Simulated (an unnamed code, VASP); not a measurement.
# Nb3Au in two plane-wave programs, part 2 of 2

Aim: how closely do two programs agree when they are given the same cell, functional and k mesh? The two relaxations start from unlike cells of this crystal (the structure described is the unnamed code's start), so only their ends are compared.

VASP 6.6.1 and the unnamed code.

So far: Starting point; VASP: relaxation of cell and atoms, LDA.

**3. The unnamed code: relaxation of cell and atoms, LDA**

Level of this step: the unnamed code beside VASP: Kohn-Sham DFT, plane waves, LDA (unnamed code).

The unnamed code runs on its default PAW (the set named soft_2) files.

Its own start cell and the same functional (in two slightly different forms), mesh and smearing now go to the unnamed code, which takes its cutoff from its data sets.

input.yaml

```yaml
crystal:
  lattice:
    - [5.215, 0.0, 0.0]
    - [0.0, 5.215, 0.0]
    - [0.0, 0.0, 5.215]
  atoms:
    - { symbol: Nb, position: [0.25, 0.0, 0.5] }
    - { symbol: Nb, position: [0.5, 0.75, 0.0] }
    - { symbol: Nb, position: [0.75, 0.0, 0.5] }
    - { symbol: Nb, position: [0.5, 0.25, 0.0] }
    - { symbol: Nb, position: [0.0, 0.5, 0.75] }
    - { symbol: Nb, position: [0.0, 0.5, 0.25] }
    - { symbol: Au, position: [0.0, 0.0, 0.0] }
    - { symbol: Au, position: [0.5, 0.5, 0.5] }
kpoints:
  mp_grid: { grid: [6, 6, 6] }
hamiltonian:
  xc: lda
scf:
  occupations: { method: gaussian, width: 0.1 }
output:
  forces: true
  stress: true
  eigenvalues: true
  write_density: true
  write_potential: true
  elf: true
  volumetric_format: npy
relax:
  adjacent_minimum: "off"
  f_tol: 0.005
  max_steps: 60
  cell: { stress_tol: 0.03 }
```

Command:

```console
dft run input.yaml --threads 4 --pin off --max-ram 16384MiB --backend cpu --events-out ev --progress --plain --runs-dir out
```

Numbers of over 12 decimals in the logs are rounded to 6 here.

Log:

```text
Engine: dft, aarch64-unknown-linux-gnu
Pseudopotentials: kind: paw
Pseudopotential: Nb, paw, valence charge 13, recommended cutoff 420 eV (normal), Nb.paw
Pseudopotential: Au, paw, valence charge 19, recommended cutoff 420 eV (normal), Au.paw
Functional definition: SPW92
  exchange = slater_x
  correlation = pw_c
Crystal: 8 atoms, lattice volume = 141.828 Å³
Basis set: ecut = 420 eV, 2777 PW (Γ)
Bands: 70, of which v1, the nominal top of the filled ones, is band 58 counted from 1 (57 counted from 0)
Symmetry: 48 space group operations
Space group: Pm-3n (ITA 223), of the structure as read, at distance tolerance 5.2e-5 Å
k-points: 20 of 216
Non-local potential: Nb, projectors of the file, l = 0: 3, l = 1: 2, l = 2: 2, l = 3: 1
Non-local potential: Au, projectors of the file, l = 0: 3, l = 1: 2, l = 2: 2, l = 3: 1
PAW form: soft (Blöchl's): semilocal exchange-correlation on the pseudo side does not see the compensation charge
PAW frozen core: Nb, regenerated for the run's functional, and the local potential with it (the file was generated under x = pbe(κ = 0.804, μ = 0.219515), c = pbe(β = 0.066725))
PAW frozen core: Au, regenerated for the run's functional, and the local potential with it (the file was generated under x = pbe(κ = 0.804, μ = 0.219515), c = pbe(β = 0.066725))
PAW one-centre angular grid: Nb, 590 points (default); XC on 64 Gauss nodes
PAW one-centre angular grid: Au, 590 points (default); XC on 64 Gauss nodes
Initial density: superposition of atomic densities (neutral atoms: chi_scale 0, normalization atom), corrected by the library's trained network
Initial wavefunctions: pseudopotential atomic-orbital guess
Functional: x = slater, c = lda
SCF iter   1: F=—  HF=-52386.529778 eV  |F-HF|=—  |Δ(HF+E_count)|=         —  Δρ=7.39e-3  dr2=5.58e-2  ethr=1.77e-3  ⟨swp⟩=4.8  Hψ=4447  notcnv=0
preconditioner: auto → Kerker (q_TF=auto, 2.638 Å⁻¹)  [metal: Δε(μ)=0.016 eV  Ē_g=5.198 eV  σ=0.100 eV  W_gap=0.09  n_scr=32 (ndim 8)  ℏωp=22.5 eV  f_vac=0.000  D(μ)=14.60/eV (n_scr^D=178)]
SCF iter   2: F=—  HF=-52386.525362 eV  |F-HF|=—  |Δ(HF+E_count)|=   4.42e-3  Δρ=4.04e-3  dr2=1.57e-2  ethr=4.81e-5  ⟨swp⟩=1.9  Hψ=1779  notcnv=0  defer=1
SCF iter   3: F=—  HF=-52386.522329 eV  |F-HF|=—  |Δ(HF+E_count)|=   3.03e-3  Δρ=4.55e-4  dr2=3.03e-4  ethr=1.35e-5  ⟨swp⟩=2.0  Hψ=1813  notcnv=0  defer=1
SCF iter   4: F=—  HF=-52386.522298 eV  |F-HF|=—  |Δ(HF+E_count)|=   3.13e-5  Δρ=1.03e-4  dr2=1.89e-5  ethr=2.62e-7  ⟨swp⟩=2.0  Hψ=1839  notcnv=0  defer=1
SCF iter   5: F=—  HF=-52386.522294 eV  |F-HF|=—  |Δ(HF+E_count)|=   4.10e-6  Δρ=2.29e-5  dr2=1.26e-6  ethr=1.63e-8  ⟨swp⟩=2.0  Hψ=2463  notcnv=0  defer=1
SCF iter   6: F=-52386.522294 eV  HF=-52386.522294 eV  |F-HF|=5.62e-9  |Δ(HF+E_count)|=   2.50e-7  Δρ=5.03e-6  dr2=2.20e-8  ethr=8.62e-11  ⟨swp⟩=12.3  Hψ=8948  notcnv=0
SCF 1 converged in 6 iterations: F = -52386.522294 eV  dr2 = 2.20e-8
  greatest PAW one-centre occupation: 1.003 electrons in one spin orbital (limit 2), on the Au atom at site 7 (counted from 0), in its partial waves of l = 0
relax step   1: F+E_penalty+E_count = -52386.52229383 eV  Δ(F+E_penalty+E_count) = +0.000e0 eV  max|allowed force component| = 9.252e-18 eV/Å  Δτ_max = 0.0000 Å  P = -8.432 GPa  Ω = 141.828 Å³  (6 SCF iters, dr2 threshold 1.00e-7 eV, accepted)
[...]
relax step   5: F+E_penalty+E_count = -52386.68896340 eV  Δ(F+E_penalty+E_count) = -1.757e-5 eV  max|allowed force component| = 7.064e-17 eV/Å  Δτ_max = 0.0000 Å  P = +0.002 GPa  Ω = 135.772 Å³  energy of the carried Pulay correction = +9.224e-4 eV  (6 SCF iters, accepted)
[...]
relax step   6: F+E_penalty+E_count = -52386.68809508 eV  Δ(F+E_penalty+E_count) = +8.683e-4 eV  max|allowed force component| = 6.718e-17 eV/Å  Δτ_max = 0.0000 Å  P = -0.001 GPa  Ω = 135.772 Å³  stress off target by 6.92e-4 GPa  SCF on the basis re-selected at this cell (its energy is not comparable with the rows above)  (8 SCF iters)
basis re-selected at this cell: Δ(F+E_penalty+E_count) = +8.683e-4 eV, ΔP = -0.003 GPa vs the last step (what re-selecting the basis moved, of the pressure what is left beyond the Pulay correction that the steps carried, after the strain that the cell walked since its last selection, with what the two solves' SCF thresholds leave and, on support functions, any second-order correction that the steps lacked; it is no m [...]
SCF converged after 8 iterations
Free energy (F): -52386.688095 eV
Harris-Foulkes:  -52386.688095 eV  (|F-HF|=0.00e0)
Internal energy: -52386.620345 eV  (E = F + TS)
E sigma→0 (E₀):  -52386.654220 eV
Entropy (-TS):   -0.067750 eV (-8.469 meV/atom)
Fermi energy:    19.652200 eV
--- Per-component energies (eV) ---
  E_band       = -789.678534
  E_kinetic    = 3589.671422
  E_local      = -7826.875811  (includes V_loc(G=0)·N_el)
  E_nonlocal   = 900.601760
  E_hartree    = 2888.013945
  E_xc         = -1507.485499
  E_vxc        = -1835.632104  (∫ρ·V_xc dr)
  E_paw        = -36632.951527  (= ΣΔE_a)
  E_vpaw       = -1393.474288  (= ΣTr[D̂ρ^β])
  E_aug_tail   = 0.002599  (compensation charges beyond the density's cutoff)
  E_ewald      = -13801.196836
  E_core_change = 3.599601  (= ΣΔE_core)
  E_smearing   = -0.067750  (= −TS)
  E_closure    = 0.000000  (closes the sum)
  Σ components = -52386.688095   (vs F -52386.688095, Δ=0.00e0)
--- Forces (eV/Å), atoms counted from 1 ---
  atom   1  Nb    -0.00000000     0.00000000    -0.00000000
  atom   2  Nb     0.00000000    -0.00000000     0.00000000
  atom   3  Nb     0.00000000     0.00000000     0.00000000
  atom   4  Nb    -0.00000000     0.00000000    -0.00000000
  atom   5  Nb     0.00000000    -0.00000000    -0.00000000
  atom   6  Nb    -0.00000000     0.00000000     0.00000000
  atom   7  Au     0.00000000    -0.00000000     0.00000000
  atom   8  Au    -0.00000000     0.00000000    -0.00000000
  max |Σ_I F_I| component: 4.57e-17 eV/Å
--- Stress (GPa, compression-positive) ---
       -0.000692       0.000000      -0.000000
        0.000000      -0.000692      -0.000000
       -0.000000      -0.000000      -0.000692
  P = ⅓ Tr σ = -0.0007 GPa (-0.007 kbar)
--- Band table (eV; the first three rows and the last of 20) ---
  k-point 0: bands = [... 54 lower, 18.5399, 18.5399, 18.5399, 19.7470, 19.7470, 19.8844, 19.8844, 19.8844, ... 8 higher]
  k-point 1: bands = [... 54 lower, 18.1298, 18.5012, 18.5012, 19.7331, 19.8369, 19.8852, 19.9655, 19.9655, ... 8 higher]
  k-point 2: bands = [... 54 lower, 18.7039, 18.7039, 18.7898, 19.6276, 19.6280, 19.7945, 19.7945, 20.0182, ... 8 higher]
  k-point 19: bands = [... 54 lower, 18.5047, 18.5047, 20.4290, 20.4290, 20.4290, 20.4290, 20.4290, 20.4290, ... 8 higher]
--- Relaxed structure (5 steps of the walk, 4 accepted, 1 SCFs on fresh bases) ---
  F+E_penalty+E_count = -52386.68809508 eV   max|allowed force component| = 6.718e-17 eV/Å   (the final SCF, on the basis selected at the relaxed cell)
  cell:  # Å, volume = 135.7716 Å³
    - [5.139683, 0, 0]
    - [0, 5.139683, 0.0]
    - [0, 0.0, 5.139683]
  atoms:
    - { symbol: Nb, position: [0.25, 0, 0.5] }
    - { symbol: Nb, position: [0.5, 0.75, 0] }
    - { symbol: Nb, position: [0.75, 0, 0.5] }
    - { symbol: Nb, position: [0.5, 0.25, 0] }
    - { symbol: Nb, position: [0, 0.5, 0.75] }
    - { symbol: Nb, position: [0, 0.5, 0.25] }
    - { symbol: Au, position: [0, 0, 0] }
    - { symbol: Au, position: [0.5, 0.5, 0.5] }
```

Run time: 25 s. Hardware: 4 threads of Arm Neoverse V1, shared host; peak memory 0.6 GiB.

The column dr2 measures how far the density is from self-consistency, as an energy; F and HF (Harris–Foulkes) agree once it is small.

**4. Differences**

Known differences besides the potentials themselves: the two LDA forms differ slightly; the data sets hold 116 valence electrons in the unnamed code (on its default PAW (the set named soft_2) files) and 100 in VASP; the cutoff is 420 eV in the unnamed code and 500 eV in VASP; VASP's log shows a relativistic correction to its local exchange, the unnamed code's none; the unnamed code adds a Pulay correction to the stress that steers its cell, VASP none. Total energies have different zeros and are not compared.

The two programs side by side:

```tsv
quantity	unnamed code	VASP	difference
volume (Å³)	135.77	135.77	+0.00 %
edge a after relaxation, in the typed setting (Å)	5.140	5.140	+0.00 %
```

**5. Results**

```
difference in volume (relaxation of cell and atoms, LDA) : 0.0022 %
```

The difference in volume is 0.0022 % (relaxation of cell and atoms, LDA), within the 1.2 % picked in this series as the mark of a large difference, as far as the stopping tolerances let one tell. The data sets hold unlike numbers of valence electrons (116 in the unnamed code and 100 in VASP), so part of the differences may come from the potentials. 1 further pair of this series is not shown here. Such differences can come from data sets, numerical settings and the points named under the comparisons, not from the functional's error against experiment.

[Lines on the potential files, build, host, timing and source positions are cut from VASP's logs without a mark.]

[Logs are printed without paths, hosts, clocks, repeated set-up lines and the standing remarks that a program may print on its own settings, such as how far it seeks lower states.]

[Hosts, paths, dates, database ids (printed as entryN), source tags and the programs' standing remarks are cut or masked in the printed files.]

[VASP runs that did not converge can be left out without a line of their own.]
